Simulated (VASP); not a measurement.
## CuO (Tenorite): cell size against the level of theory

Which functional gives the lattice of CuO (Tenorite) as experiment finds it, and is a dearer one worth its cost? The levels: PBE, LDA, r2SCAN and PBE + D3(BJ). The start is a cell from a database of measured crystal structures.

Method: PBE, no spin polarisation; plane waves and PAW (Cu, O), in the first sound run; inputs show where later runs differ, in VASP 6.6.1.

## 1. The starting structure

Before any relaxation, the start is as follows. It takes space group Cc (No. 9, monoclinic). The conventional cell has a = 4.689 Å, b = 3.427 Å, c = 5.132 Å, α = 90.00°, β = 99.65°, γ = 90.00°. Nearest to Cu lie 4 O at 1.91 to 2.02 Å. Nearest to O lie 4 Cu at 1.91 to 2.02 Å. Farther neighbours and most contacts between anions are not listed.

Coordinates:

```xyz
4
Lattice="2.3447 -1.7134 0.0000 2.3447 1.7134 0.0000 -0.8606 0.0000 5.0594" Properties=species:S:1:pos:R:3 pbc="T T T"
Cu    1.1723    0.8457    0.0000
Cu    0.7420   -0.8457    2.5297
O     2.0724   -0.2841    1.2836
O     1.6421    0.2841    3.8133
```

## 2. Relaxation with PBE

The start need not lie at this functional's minimum. ISIF = 3 frees volume, shape and positions, and EDIFFG sets the threshold on forces and stress at which the search stops. PBE, the usual starting point, adds the gradient of the density.

The input, INCAR:

```
SYSTEM = CuO
PREC = Accurate
ENCUT = 560
EDIFF = 1E-06
NELM = 100
ISMEAR = -1
SIGMA = 0.05
LREAL = .FALSE.
ALGO = Normal
GGA = PE
NBANDS = 23
LORBIT = 11
LWAVE = .FALSE.
LCHARG = .FALSE.
KPAR = 2
IBRION = 2
NSW = 60
ISIF = 3
EDIFFG = -0.01
```

The input, POSCAR:

```
CuO
1.0
    2.3446500000     -1.7134000000      0.0000000000
    2.3446500000      1.7134000000      0.0000000000
   -0.8605543552      0.0000000000      5.0594363927
Cu O
2 2
Direct
    0.0032000000      0.4968000000      0.0000000000
    0.4968000000      0.0032000000      0.5000000000
    0.5714000000      0.4056000000      0.2537000000
    0.4056000000      0.5714000000      0.7537000000
```

The input, KPOINTS:

```
Automatic mesh
0
Gamma
8 8 5
0 0 0
```

PAW data sets: Cu and O (PBE family, release 64).

Command:

```bash
> mpirun -np 2 vasp_std
```

Output:

```text
[banner, memory and clock lines left out]
running    2 mpi-ranks, on    1 nodes
 distrk:  each k-point on    1 cores,    2 groups
 distr:  one band on    1 cores,    1 groups

 POSCAR found type information on POSCAR CuO
 POSCAR found :  2 types and       4 ions
 LDA part: xc-table for (Slater+PW92), standard interpolation
 POSCAR, INCAR and KPOINTS ok, starting setup
 FFT: planning ... GRIDC
 FFT: planning ... GRID_SOFT
 FFT: planning ... GRID
 WAVECAR not read
 entering main loop
       N       E                     dE             d eps       ncg     rms          rms(c)
DAV:   1     0.308367126167E+03    0.30837E+03   -0.17575E+04  4446   0.249E+03
DAV:   2     0.150126841514E+02   -0.29335E+03   -0.27385E+03  4376   0.430E+02
DAV:   3    -0.242664209211E+02   -0.39279E+02   -0.37223E+02  5629   0.175E+02
DAV:   4    -0.256036873590E+02   -0.13373E+01   -0.13326E+01  5073   0.340E+01
DAV:   5    -0.256270160635E+02   -0.23329E-01   -0.23322E-01  5567   0.391E+00    0.174E+01
DAV:   6    -0.228798412820E+02    0.27472E+01   -0.42507E+01  6191   0.165E+02    0.132E+01
DAV:   7    -0.193699847403E+02    0.35099E+01   -0.10701E+01  5109   0.125E+02    0.271E+00
DAV:   8    -0.195116334436E+02   -0.14165E+00   -0.20072E+00  4698   0.102E+01    0.166E+00
DAV:   9    -0.194793793109E+02    0.32254E-01   -0.83081E-02  7485   0.766E+00    0.554E-01
DAV:  10    -0.194740901070E+02    0.52892E-02   -0.16536E-02  6549   0.228E+00    0.366E-01
DAV:  11    -0.194731751593E+02    0.91495E-03   -0.91519E-03  6602   0.887E-01    0.505E-02
DAV:  12    -0.194731979646E+02   -0.22805E-04   -0.36566E-04  5435   0.227E-01    0.295E-02
DAV:  13    -0.194732338110E+02   -0.35846E-04   -0.40648E-05  5871   0.662E-02    0.826E-03
DAV:  14    -0.194732324074E+02    0.14036E-05   -0.58967E-07  3749   0.332E-02    0.419E-03
DAV:  15    -0.194732324175E+02   -0.10161E-07   -0.21889E-06  3414   0.154E-02
   1 F= -.19473232E+02 E0= -.19464657E+02  d E =-.194732E+02
 curvature:   0.00 expect dE= 0.000E+00 dE for cont linesearch  0.000E+00
 trial: gam= 0.00000 g(F)=  0.115E+00 g(S)=  0.103E+00 ort = 0.000E+00 (trialstep = 0.100E+01)
 search vector abs. value=  0.219E+00
 bond charge predicted
       N       E                     dE             d eps       ncg     rms          rms(c)
DAV:   1    -0.209986795096E+02   -0.15254E+01   -0.64635E+01  6249   0.130E+02    0.943E+00
DAV:   2    -0.199144544026E+02    0.10842E+01   -0.79928E+00  5014   0.916E+01    0.377E+00
DAV:   3    -0.196265372666E+02    0.28792E+00   -0.13491E+00  6357   0.404E+01    0.248E+00
DAV:   4    -0.195555306353E+02    0.71007E-01   -0.24112E-01  6672   0.130E+01    0.896E-01
DAV:   5    -0.195432089541E+02    0.12322E-01   -0.75883E-02  6754   0.318E+00    0.452E-01
DAV:   6    -0.195395640589E+02    0.36449E-02   -0.10674E-02  5564   0.996E-01    0.614E-02
DAV:   7    -0.195396644884E+02   -0.10043E-03   -0.89779E-04  4512   0.299E-01    0.274E-02
DAV:   8    -0.195396722105E+02   -0.77221E-05   -0.55048E-05  7257   0.104E-01    0.729E-03
DAV:   9    -0.195396731805E+02   -0.97005E-06   -0.21878E-06  3529   0.301E-02
   2 F= -.19539673E+02 E0= -.19530740E+02  d E =-.664408E-01
[... from here on, the cycles between the ionic steps are left out ...]
   3 F= -.19548418E+02 E0= -.19539555E+02  d E =-.751855E-01
   4 F= -.19565325E+02 E0= -.19556607E+02  d E =-.169068E-01
   5 F= -.19568902E+02 E0= -.19560287E+02  d E =-.204843E-01
   6 F= -.19581675E+02 E0= -.19573078E+02  d E =-.127723E-01
   7 F= -.19609734E+02 E0= -.19601070E+02  d E =-.408317E-01
   8 F= -.19613840E+02 E0= -.19605171E+02  d E =-.449378E-01
   9 F= -.19621025E+02 E0= -.19612273E+02  d E =-.521230E-01
  10 F= -.19647273E+02 E0= -.19638232E+02  d E =-.262480E-01
  11 F= -.19666297E+02 E0= -.19657286E+02  d E =-.452718E-01
  12 F= -.19684401E+02 E0= -.19675423E+02  d E =-.181034E-01
  13 F= -.19684411E+02 E0= -.19675434E+02  d E =-.181144E-01
  14 F= -.19687680E+02 E0= -.19678580E+02  d E =-.326867E-02
  15 F= -.19687985E+02 E0= -.19678912E+02  d E =-.357331E-02
  16 F= -.19690796E+02 E0= -.19681714E+02  d E =-.281118E-02
  17 F= -.19691074E+02 E0= -.19681987E+02  d E =-.308943E-02
  18 F= -.19693039E+02 E0= -.19684036E+02  d E =-.196441E-02
  19 F= -.19693038E+02 E0= -.19684036E+02  d E =-.196342E-02
  20 F= -.19694540E+02 E0= -.19685576E+02  d E =-.150246E-02
  21 F= -.19695293E+02 E0= -.19686384E+02  d E =-.225509E-02
  22 F= -.19696303E+02 E0= -.19687356E+02  d E =-.101001E-02
  23 F= -.19696305E+02 E0= -.19687357E+02  d E =-.101246E-02
  24 F= -.19697127E+02 E0= -.19688139E+02  d E =-.822034E-03
  25 F= -.19697133E+02 E0= -.19688144E+02  d E =-.828008E-03
  26 F= -.19697138E+02 E0= -.19688145E+02  d E =-.832584E-03
  27 F= -.19697434E+02 E0= -.19688410E+02  d E =-.296155E-03
  28 F= -.19697455E+02 E0= -.19688419E+02  d E =-.317415E-03
  29 F= -.19697553E+02 E0= -.19688496E+02  d E =-.977304E-04
  30 F= -.19697553E+02 E0= -.19688498E+02  d E =-.980182E-04
  31 F= -.19697664E+02 E0= -.19688611E+02  d E =-.110709E-03
  32 F= -.19697687E+02 E0= -.19688634E+02  d E =-.133388E-03
  33 F= -.19697705E+02 E0= -.19688656E+02  d E =-.152059E-03
 curvature:  -2.84 expect dE=-0.233E-03 dE for cont linesearch -0.658E-06
 trial: gam= 0.86485 g(F)=  0.553E-04 g(S)=  0.265E-04 ort = 0.670E-05 (trialstep = 0.120E+01)
 search vector abs. value=  0.238E-03
 bond charge predicted
       N       E                     dE             d eps       ncg     rms          rms(c)
DAV:   1    -0.196981966342E+02   -0.49068E-03   -0.47411E-02  4405   0.194E+00    0.188E-01
DAV:   2    -0.196979338566E+02    0.26278E-03   -0.18604E-03  6406   0.921E-01    0.104E-01
DAV:   3    -0.196978250823E+02    0.10877E-03   -0.33793E-04  5945   0.661E-01    0.675E-02
DAV:   4    -0.196977528010E+02    0.72281E-04   -0.11437E-04  6006   0.377E-01    0.875E-03
DAV:   5    -0.196977538903E+02   -0.10894E-05   -0.26103E-05  4874   0.515E-02    0.422E-03
DAV:   6    -0.196977538005E+02    0.89851E-07   -0.27594E-07  2559   0.119E-02
  34 F= -.19697754E+02 E0= -.19688709E+02  d E =-.485271E-04
 trial-energy change:   -0.000049  1 .order   -0.000067   -0.000105   -0.000029
 step:   1.6635(harm=  1.6635)  dis= 0.00180  next Energy=   -19.697778 (dE=-0.729E-04)
 reached required accuracy - stopping structural energy minimisation
```

The job ended after 13 min (2 MPI ranks of AMD EPYC 7R43, shared host; peak memory 0.39 GiB).

Lines that name or quote the potential files are left out of all logs, and their timing lines are given in words.

Parts of OUTCAR (step 2):

```text
ion  position               nearest neighbor table
   1  0.003  0.497  0.000-   4 1.91   3 1.93   4 1.98   3 2.02
   2  0.497  0.003  0.500-   3 1.91   4 1.93   3 1.98   4 2.02
   3  0.571  0.406  0.254-   2 1.91   1 1.93   2 1.98   1 2.02
   4  0.406  0.571  0.754-   1 1.91   2 1.93   1 1.98   2 2.02

  LATTYP: Found a base centered monoclinic cell.
 ALAT       =     4.6893000000
 B/A-ratio  =     0.7307700510
 C/A-ratio  =     1.0944277397
 COS(beta)  =    -0.1676807457

 Subroutine GETGRP returns: Found  2 space group operations
 (whereof  1 operations were pure point group operations)

The static configuration has the point symmetry C_1 .
 The point group associated with its full space group is C_1h.

 Found     93 irreducible k-points:

   k-points           NKPTS =     93   k-points in BZ     NKDIM =     93   number of bands    NBANDS=     23

   dimension x,y,z NGX =    24 NGY =   24 NGZ =   40
   dimension x,y,z NGXF=    48 NGYF=   48 NGZF=   80

   ENCUT  =  560.0 eV  41.16 Ry    6.42 a.u.   5.60  5.60  9.90*2*pi/ulx,y,z

   NELECT =      34.0000    total number of electrons

 k-points in reciprocal lattice and weights: Automatic mesh
   0.00000000  0.00000000  0.00000000       0.003
   0.12500000  0.00000000 -0.00000000       0.013
   0.25000000  0.00000000 -0.00000000       0.013
   0.37500000  0.00000000 -0.00000000       0.013
   0.50000000  0.00000000 -0.00000000       0.006
   0.12500000  0.12500000 -0.00000000       0.006
   0.25000000  0.12500000  0.00000000       0.013
   0.37500000  0.12500000  0.00000000       0.013
   0.50000000  0.12500000  0.00000000       0.013
[...]
-0.12500000 -0.25000000  0.40000000       0.013
  -0.12500000 -0.12500000  0.40000000       0.006

 average (electrostatic) potential at core
       1 -66.6093       2 -66.6093       3 -71.2732       4 -71.2732

 E-fermi :   4.7523

 k-point     1 :       0.0000    0.0000    0.0000
  band No.  band energies     occupation
    ...
     12       2.3876      2.00000
     13       2.4430      2.00000
     14       2.4563      2.00000
     15       2.5180      2.00000
     16       2.9347      2.00000
     17       5.3422      0.00002
     18       5.5318      0.00000
     19       6.1799      0.00000
     20      10.9075      0.00000
     21      12.0463      0.00000
    ...

 k-point     2 :       0.1250    0.0000   -0.0000
  band No.  band energies     occupation
    ...
     12       2.4125      2.00000
     13       2.4352      2.00000
     14       2.6536      2.00000
     15       2.6639      2.00000
     16       2.9706      2.00000
     17       5.1730      0.00044
     18       5.4414      0.00000
     19       6.6853      0.00000
     20      11.4586      0.00000
     21      11.6399      0.00000
    ...

 k-point     3 :       0.2500    0.0000   -0.0000
  band No.  band energies     occupation
    ...
     12       2.3561      2.00000
     13       2.4094      2.00000
     14       2.8750      2.00000
     15       2.9227      2.00000
     16       3.0200      2.00000
     17       4.9218      0.06527
     18       5.3478      0.00001
     19       7.7795      0.00000
     20      10.5641      0.00000
     21      12.7635      0.00000
    ...

  Total       -0.0011292     -0.0121669      0.0254588      0.0000000      0.0000000      0.0124349
  in kB       -0.0405315     -0.4367360      0.9138551      0.0000000      0.0000000      0.4463574
  external PRESSURE =       0.1455292 kB  Pullay stress =       0.0000000 kB

  energy-cutoff  :      560.00
  volume of cell :       44.63
      direct lattice vectors                 reciprocal lattice vectors
     2.160213884 -1.993923299  0.156931989     0.230001632 -0.250761903  0.020055069
     2.160213884  1.993923299  0.156931989     0.230001632  0.250761903  0.020055069
    -0.448938250  0.000000000  5.148649864    -0.014021001  0.000000000  0.193003110

 POSITION                                       TOTAL-FORCE (eV/Angst)
 -----------------------------------------------------------------------------------
      3.21481     -0.99730      0.24313        -0.004136      0.004638      0.000010
      2.99034      0.99730      2.81746        -0.004136     -0.004638      0.000010
      2.02214     -0.01648      1.45180         0.004136      0.000858     -0.000010
      1.79767      0.01648      4.02613         0.004136     -0.000858     -0.000010
 -----------------------------------------------------------------------------------
    total drift:                                0.001570      0.000000      0.000782

  FREE ENERGIE OF THE ION-ELECTRON SYSTEM (eV)
  ---------------------------------------------------
  free  energy   TOTEN  =       -19.6977538005 eV

  energy  without entropy=      -19.6796646038  energy(sigma->0) =      -19.68870920

 reached required accuracy - stopping structural energy minimisation

 total charge
# of ion       s       p       d       tot
------------------------------------------
    1        0.386   0.379   9.123   9.888
    2        0.386   0.379   9.123   9.888
    3        1.580   3.374   0.000   4.954
    4        1.580   3.374   0.000   4.954
--------------------------------------------------
tot          3.931   7.508  18.245  29.684

[... 3 further parts left out ...]
```

CONTCAR:

```
CuO
   1.00000000000000
     2.1602138835718536   -1.9939232988872482    0.1569319888877773
     2.1602138835718536    1.9939232988872482    0.1569319888877773
    -0.4489382496295216    0.0000000000000000    5.1486498642122909
  Cu              O
     2     2
Direct
     0.9943723379905811    0.4942040720448564    0.0018503311333831
     0.4942040720448564    0.9943723379905811    0.5018503311333830
     0.4983449872304573    0.4900786027341020    0.2518496688666189
     0.4900786027341020    0.4983449872304572    0.7518496688666191
```

This run has no spin polarisation, although Cu can carry a moment. The k-mesh is coarse for a metal. LASPH is off, so gradient terms of the non-spherical density inside the spheres are left out; for open d or f shells this can shift gaps and moments. After so large a change of volume the plane waves of the start cell no longer fit, so the final stress carries a basis-set error. Oxides and halides of Cu are often magnetic insulators, and a metal at this level, without U or exact exchange, may be an artefact. The run keeps the 2 symmetry operations of its start, so it cannot find a distortion of lower symmetry.

Step by step (22 of 34):

| step | energy less that of the first step (eV) | largest force (eV/Å) | pressure (GPa) | volume (Å³) |
| --- | --- | --- | --- | --- |
| 1 | 0.0000 | 0.7940 | 6.48 | 40.65 |
| 3 | -0.0752 | 0.3097 | -1.42 | 42.44 |
| 4 | -0.0921 | 0.2259 | 0.52 | 42.18 |
| 6 | -0.1084 | 0.2182 | 1.63 | 42.29 |
| 7 | -0.1365 | 0.1603 | 0.58 | 43.17 |
| 9 | -0.1478 | 0.1271 | -0.27 | 44.06 |
| 10 | -0.1740 | 0.0453 | -0.86 | 44.40 |
| 12 | -0.2112 | 0.1057 | 1.21 | 44.10 |
| 14 | -0.2144 | 0.1447 | -0.57 | 44.58 |
| 15 | -0.2148 | 0.1319 | -0.10 | 44.47 |
| 17 | -0.2178 | 0.0631 | -0.53 | 44.65 |
| 18 | -0.2198 | 0.0467 | 0.63 | 44.38 |
| 20 | -0.2213 | 0.0160 | 0.41 | 44.48 |
| 21 | -0.2221 | 0.0784 | 0.24 | 44.64 |
| 23 | -0.2231 | 0.0235 | -0.59 | 44.84 |
| 25 | -0.2239 | 0.0364 | 0.01 | 44.66 |
| 26 | -0.2239 | 0.0410 | 0.01 | 44.64 |
| 28 | -0.2242 | 0.0137 | 0.19 | 44.57 |
| 29 | -0.2243 | 0.0130 | -0.14 | 44.65 |
| 31 | -0.2244 | 0.0046 | -0.07 | 44.65 |
| 32 | -0.2245 | 0.0079 | -0.25 | 44.65 |
| 34 | -0.2245 | 0.0062 | 0.01 | 44.63 |

```csv
cell as run,before,after,change
a (Å),2.904,2.944,+1.4 %
b (Å),2.904,2.944,+1.4 %
c (Å),5.132,5.168,+0.7 %
α (°),97.78,90.61,-7.3 %
β (°),97.78,90.61,-7.3 %
γ (°),72.32,85.27,+17.9 %
volume (Å³/atom),10.16,11.16,+9.8 %
```

The atoms that moved most (Å, as changes of fractional coordinates times the final cell):

```
atom      dx      dy      dz  length
  O3   0.026   0.314  -0.008   0.315
  O4   0.026  -0.314  -0.008   0.315
 Cu2  -0.026  -0.012   0.008   0.029
 Cu1  -0.026   0.012   0.008   0.029
```

Final coordinates:

```xyz
4
Lattice="2.1602 -1.9939 0.1569 2.1602 1.9939 0.1569 -0.4489 0.0000 5.1486" Properties=species:S:1:pos:R:3 pbc="T T T"
Cu    1.0546    0.9966    0.0862
Cu    0.8301   -0.9966    2.6605
O     2.0221   -0.0165    1.4518
O     1.7977    0.0165    4.0261
```

This step gave:

| Quantity | Value |
| --- | --- |
| electrons | 34 |
| bands | 23 |
| irreducible k-points | 93 |
| symmetry operations | 2 |
| free energy (TOTEN) | -19.70 eV |
| energy at zero smearing | -19.69 eV |
| Fermi energy | 4.752 eV |
| pressure | 0.01455 GPa |
| metallic | yes |
| SCF cycles over all ionic steps | 247 |

It ends with a largest force of 0.006 eV/Å and a pressure of 0.01 GPa. The volume lies +9.8 % from that of the database's start.

(Part 1 of 3 ends here.)

[Lines on the potential files, build, host, timing and source positions are cut from VASP's logs without a mark.]

[Logs are printed without paths, hosts, clocks, repeated set-up lines and the standing remarks that a program may print on its own settings, such as how far it seeks lower states.]

[Hosts, paths, dates, database ids (printed as entryN), source tags and the programs' standing remarks are cut or masked in the printed files.]

[A measured line is paired with the nearest computed mode of its activity, which favours agreement.]

[In band tables of VASP the shares of atoms and orbitals are scaled to a sum of 1 inside the atoms' spheres.]
